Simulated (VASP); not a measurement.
# SrAlGe (P-6m2) in VASP: single point with r2SCAN

Aim: the single point of SrAlGe with r2SCAN.

Program: VASP 6.6.1. These are calculated values, not measurements. Logs are shortened: lines on timing, memory, paths and dates and some standing lists are left out, and cuts for length are marked.

**1. The cell of the first run**

The structure is hexagonal, space group P-6m2 (No. 187). Conventional cell: a = 4.297 Å, b = 4.297 Å, c = 4.779 Å, α = 90.00°, β = 90.00°, γ = 120.00°. Sr (site symmetry -6m2) has 6 Al at 3.44 Å and 6 Ge at 3.44 Å and 6 Sr at 4.30 Å within 4.5 Å. Within 3.3 Å of Al (site symmetry -6m2) lie 3 Ge at 2.48 Å. Within 3.3 Å of Ge (site symmetry -6m2) lie 3 Al at 2.48 Å.

**2. Single point, r2SCAN**

POSCAR reads:

```
SrAlGe
1.0
    4.2965190000      0.0000000000      0.0000000000
   -2.1482600000      3.7208950000      0.0000000000
    0.0000000000      0.0000000000      4.7790220000
Sr Al Ge
1 1 1
Direct
    0.0000000000      0.0000000000      0.0000000000
    0.6666666667      0.3333333333      0.5000000000
    0.3333333333      0.6666666667      0.5000000000
```

INCAR.step1 reads:

```
PREC = Accurate
ENCUT = 550
ISMEAR = -1
SIGMA = 0.1
LREAL = F
LASPH = T
NELM = 120
NBANDS = 20
GGA = PE
ALGO = Normal
EDIFF = 1E-5
LWAVE = T
LCHARG = F
GGA_COMPAT = F
```

INCAR.step2 reads:

```
PREC = Accurate
ENCUT = 550
EDIFF = 1E-6
ISMEAR = -1
SIGMA = 0.1
LREAL = F
LASPH = T
NELM = 120
ALGO = Normal
ISIF = 2
LWAVE = F
LCHARG = F
METAGGA = R2SCAN
LMIXTAU = T
NBANDS = 20
ISTART = 1
GGA_COMPAT = F
```

KPOINTS reads:

```
regular mesh
0
Gamma
  6 6 5
```

Potentials or basis: VASP PAW PBE potentials, release 64 (Sr_sv, Al, Ge_d).

The run is started by

```bash
$ cat potpaw_PBE.64/Sr_sv/POTCAR potpaw_PBE.64/Al/POTCAR potpaw_PBE.64/Ge_d/POTCAR > POTCAR
$ cp INCAR.step1 INCAR
$ mpirun -np 1 vasp_std > vasp.out
$ cp INCAR.step2 INCAR
$ mpirun -np 1 vasp_std > vasp.out
```

OUTCAR:

```text
PREC = Accurate
   ENCUT = 550
   EDIFF = 1E-6
   ISMEAR = -1
   LREAL = F
   LASPH = T
   NELM = 120
   ISIF = 2
   METAGGA = R2SCAN
   ISTART = 1

 ion  position               nearest neighbor table
   1  0.000  0.000  0.000-   2 3.44   2 3.44   3 3.44   3 3.44   2 3.44   3 3.44   2 3.44   3 3.44
                             2 3.44   2 3.44   3 3.44   3 3.44
   2  0.667  0.333  0.500-   3 2.48   3 2.48   3 2.48   1 3.44   1 3.44   1 3.44   1 3.44   1 3.44
                             1 3.44
   3  0.333  0.667  0.500-   2 2.48   2 2.48   2 2.48   1 3.44   1 3.44   1 3.44   1 3.44   1 3.44
                             1 3.44

  LATTYP: Found a hexagonal cell.
 ALAT       =     4.2965190000
 C/A-ratio  =     1.1123009115

  Lattice vectors:

 A1 = (   4.2965190000,   0.0000000000,   0.0000000000)
 A2 = (  -2.1482600000,   3.7208950000,   0.0000000000)
 A3 = (   0.0000000000,   0.0000000000,   4.7790220000)

Analysis of symmetry for initial positions (statically):
=====================================================================
 Subroutine PRICEL returns:
 Original cell was already a primitive cell.

 Routine SETGRP: Setting up the symmetry group for a
 hexagonal supercell.

 Subroutine GETGRP returns: Found 12 space group operations
 (whereof 12 operations were pure point group operations)
 out of a pool of 24 trial point group operations.

The static configuration has the point symmetry D_3h.

Analysis of symmetry for dynamics (positions and initial velocities):
=====================================================================
 Subroutine PRICEL returns:
 Original cell was already a primitive cell.

 Routine SETGRP: Setting up the symmetry group for a
 hexagonal supercell.

 Subroutine GETGRP returns: Found 12 space group operations
 (whereof 12 operations were pure point group operations)
 out of a pool of 24 trial point group operations.

The dynamic configuration has the point symmetry D_3h.

 Subroutine INISYM returns: Found 12 space group operations
 (whereof 12 operations are pure point group operations),
 and found     1 'primitive' translations

----------------------------------------------------------------------------------------

                                     Primitive cell

  volume of cell :      76.4017

  direct lattice vectors                    reciprocal lattice vectors
     4.296519000  0.000000000  0.000000000     0.232746556  0.134376304  0.000000000
    -2.148260000  3.720895000  0.000000000     0.000000000  0.268752545  0.000000000
     0.000000000  0.000000000  4.779022000     0.000000000  0.000000000  0.209247834

  length of vectors
     4.296519000  4.296519595  4.779022000     0.268752582  0.268752545  0.209247834

  position of ions in fractional coordinates (direct lattice)
     0.000000000  0.000000000  0.000000000
     0.666666667  0.333333333  0.500000000
     0.333333333  0.666666667  0.500000000

  ion indices of the primitive-cell ions
   primitive index   ion index
                 1           1
                 2           2
                 3           3

----------------------------------------------------------------------------------------

 KPOINTS: regular mesh

Automatic generation of k-mesh.
 Grid dimensions read from file:
 generate k-points for:    6    6    5

 Generating k-lattice:

  Cartesian coordinates                     Fractional coordinates (reciprocal lattice)
     0.038791093  0.022396051  0.000000000     0.166666667 -0.000000000  0.000000000
     0.000000000  0.044792091  0.000000000     0.000000000  0.166666667  0.000000000
     0.000000000  0.000000000  0.041849567     0.000000000  0.000000000  0.200000000

  Length of vectors
     0.044792097  0.044792091  0.041849567

  Shift w.r.t. Gamma in fractional coordinates (k-lattice)
     0.000000000  0.000000000  0.000000000

 Subroutine IBZKPT returns following result:
 ===========================================

 Found     21 irreducible k-points:

 Following reciprocal coordinates:
            Coordinates               Weight
  0.000000  0.000000  0.000000      1.000000
  0.166667  0.000000  0.000000      6.000000
  0.333333  0.000000  0.000000      6.000000
  0.500000  0.000000  0.000000      3.000000
  0.166667  0.166667  0.000000      6.000000
  0.333333  0.166667  0.000000     12.000000
[... 13 lines left out ...]
  0.333333  0.166667  0.400000     24.000000
  0.333333  0.333333  0.400000      4.000000
   k-points           NKPTS =     21   k-points in BZ     NKDIM =     21   number of bands    NBANDS=     20
   number of dos      NEDOS =    301   number of ions     NIONS =      3
   total plane-waves  NPLWV =  51840
   dimension x,y,z NGX =    36 NGY =   36 NGZ =   40
   dimension x,y,z NGXF=    72 NGYF=   72 NGZF=   80
   ions per type =               1   1   1
   NGX,Y,Z   is equivalent  to a cutoff of  13.93, 13.93, 13.91 a.u.
   NGXF,Y,Z  is equivalent  to a cutoff of  27.86, 27.86, 27.83 a.u.
 SYSTEM =  unknown system
   PREC   = accura    normal or accurate (medium, high low for compatibility)
   ISTART =      1    job   : 0-new  1-cont  2-samecut
   ICHARG =      0    charge: 1-file 2-atom 10-const
   ISPIN  =      1    spin polarized calculation?
   LNONCOLLINEAR =      F non collinear calculations
   LSORBIT =      F    spin-orbit coupling
   LASPH  =      T    aspherical Exc in radial PAW
   ENCUT  =  550.0 eV  40.42 Ry    6.36 a.u.   8.22  8.22  9.14*2*pi/ulx,y,z
   NELM   =    120;   NELMIN=  2; NELMDL=  0     # of ELM steps
   EDIFF  = 0.1E-05   stopping-criterion for ELM
   LREAL  =      F    real-space projection
   EDIFFG = 0.1E-04   stopping-criterion for IOM
   NSW    =      0    number of steps for IOM
   IBRION =     -1    ionic relax: 0-MD 1-quasi-New 2-CG
   NFREE  =      0    steps in history (QN), initial steepest desc. (CG)
   ISIF   =      2    stress and relaxation
   ISYM   =      2    0-nonsym 1-usesym 2-fastsym
   POTIM  = 0.5000    time-step for ionic-motion
   TEBEG  =    0.0;   TEEND  =   0.0 temperature during run
   PSTRESS=    0.0 pullay stress
   NELECT =      27.0000    total number of electrons
   NUPDOWN=      -1.0000    fix difference up-down
   EMIN   =  10.00;   EMAX   =-10.00  energy-range for DOS
   EFERMI =   0.00;   METHOD = LEGACY
   ISMEAR =    -1;   SIGMA  =   0.10  broadening in eV -4-tet -1-fermi 0-gaus
   EFERMI_NEDOS =   21; number of points for ismear=-14 and -15
   IALGO  =     38    algorithm
   IMIX   =      4    mixing-type and parameters
     AMIX     =   0.40;   BMIX     =  1.00
     AMIX_MAG =   1.60;   BMIX_MAG =  1.00
  volume/ion in A,a.u.               =      25.47       171.86
  Fermi-wavevector in a.u.,A,eV,Ry     =   1.157431  2.187227 18.226990  1.339646
  Thomas-Fermi vector in A             =   2.294042
   LORBIT       =      0    0 simple, 1 ext, 2 COOP (PROOUT), +10 PAW based schemes
   METAGGA = R2SCAN    functional components
   LHFCALC =     F    Hartree Fock is set to
   AEXX    =    0.0000 exact exchange contribution
   IVDW    =     0    specifies the selected vdW correction
   LEPSILON=     F    determine dielectric tensor
   LRPA    =     F    only Hartree local field effects (RPA)
 non-spin polarized calculation
  energy-cutoff  :      550.00
  volume of cell :       76.40
 maximum number of plane-waves:      2253
 NGX is ok and might be reduce to    36
   NGX = 17   NGY = 17   NGZ = 19

 number of electron      27.0000009 magnetization

 Free energy of the ion-electron system (eV)
  ---------------------------------------------------
  ext. energy  EPLUGINS =         0.00000000
  ---------------------------------------------------
  free energy    TOTEN  =       -37.40731152 eV

  energy without entropy =      -37.36268416  energy(sigma->0) =      -37.38499784

 E-fermi :   4.4941     XC(G=0):  -9.9675

 val. band max:        4.4482462454   @ k =   0.3333   0.0000   0.2000
 cond. band min:       4.5354710564   @ k =   0.3333   0.3333   0.0000
 fundamental gap:      0.0872248110
 Fermi energy:         4.4941299168

 k-point     1 :       0.0000    0.0000    0.0000
  band No.  band energies     occupation
      1     -32.4743      2.00000
      2     -20.5147      2.00000
      3     -20.5147      2.00000
      4     -20.4801      2.00000
      5     -20.4734      2.00000
      6     -20.4734      2.00000
[... 12 lines left out ...]
     19       9.0053      0.00000
     20       9.4924      0.00000

 k-point     2 :       0.1667    0.0000    0.0000
  band No.  band energies     occupation
      1     -32.4719      2.00000
      2     -20.5148      2.00000
      3     -20.5137      2.00000
      4     -20.4795      2.00000
      5     -20.4739      2.00000
      6     -20.4735      2.00000
[... 12 lines left out ...]
     19       8.6369      0.00000
     20       9.1223      0.00000

 k-point     3 :       0.3333    0.0000    0.0000
  band No.  band energies     occupation
      1     -32.4670      2.00000
      2     -20.5151      2.00000
      3     -20.5116      2.00000
      4     -20.4781      2.00000
      5     -20.4749      2.00000
      6     -20.4738      2.00000
[... 12 lines left out ...]
     19       9.1495      0.00000
     20      10.4072      0.00000

 k-point     4 :       0.5000    0.0000    0.0000
  band No.  band energies     occupation
      1     -32.4645      2.00000
      2     -20.5152      2.00000
      3     -20.5106      2.00000
      4     -20.4774      2.00000
      5     -20.4754      2.00000
      6     -20.4739      2.00000
[... 360 lines left out ...]
 k-point    20 :       0.3333    0.1667    0.4000
  band No.  band energies     occupation
      1     -32.4634      2.00000
      2     -20.5146      2.00000
      3     -20.5114      2.00000
      4     -20.4767      2.00000
      5     -20.4750      2.00000
      6     -20.4743      2.00000
[... 12 lines left out ...]
     19      10.1008      0.00000
     20      10.5663      0.00000

 k-point    21 :       0.3333    0.3333    0.4000
  band No.  band energies     occupation
      1     -32.4622      2.00000
      2     -20.5132      2.00000
      3     -20.5123      2.00000
      4     -20.4764      2.00000
      5     -20.4752      2.00000
      6     -20.4743      2.00000
[... 12 lines left out ...]
     19       9.8731      0.00000
     20       9.8994      0.00000

------------------------ aborting loop because EDIFF is reached ----------------------------------------

  FORCE on cell =-STRESS in cart. coord.  units (eV):
  Direction    XX          YY          ZZ          XY          YZ          ZX
  --------------------------------------------------------------------------------------
  -------------------------------------------------------------------------------------
  Total        0.0120462      0.0120462     -0.0336276     -0.0000000      0.0000000      0.0000000
  in kB        0.2526146      0.2526147     -0.7051861     -0.0000000      0.0000000      0.0000000
  external PRESSURE =      -0.0666523 kB  Pullay stress =       0.0000000 kB

 VOLUME and BASIS-vectors are now :
 -----------------------------------------------------------------------------
  energy-cutoff  :      550.00
  volume of cell :       76.40
      direct lattice vectors                 reciprocal lattice vectors
     4.296519000  0.000000000  0.000000000     0.232746556  0.134376304  0.000000000
    -2.148260000  3.720895000  0.000000000     0.000000000  0.268752545  0.000000000
     0.000000000  0.000000000  4.779022000     0.000000000  0.000000000  0.209247834

 POSITION                                       TOTAL-FORCE (eV/Angst)
 -----------------------------------------------------------------------------------
      0.00000      0.00000      0.00000        -0.000000     -0.000000      0.000000
      2.14826      1.24030      2.38951        -0.000000     -0.000000      0.000000
     -0.00000      2.48060      2.38951         0.000000      0.000000      0.000000
 -----------------------------------------------------------------------------------
    total drift:                                0.000005      0.000005     -0.000000

  FREE ENERGIE OF THE ION-ELECTRON SYSTEM (eV)
  ---------------------------------------------------
  free  energy   TOTEN  =       -37.4073115190 eV

  energy  without entropy=      -37.3626841591  energy(sigma->0) =      -37.38499784
```

Wall time 2 min (1 thread of Intel Xeon (Emerald Rapids), shared host); peak memory 0.25 GiB.

What came out:

- Free energy: -37.4073 eV
- Pressure: 0.0 GPa
- Band gap on the k mesh: zero (an odd number of electrons rules out a gap without spin polarisation)

Caveat: the PAW data sets were made with another functional, which shifts forces and pressure a little.

The gap in the log of VASP goes by the Fermi energy; the results here count the filled bands.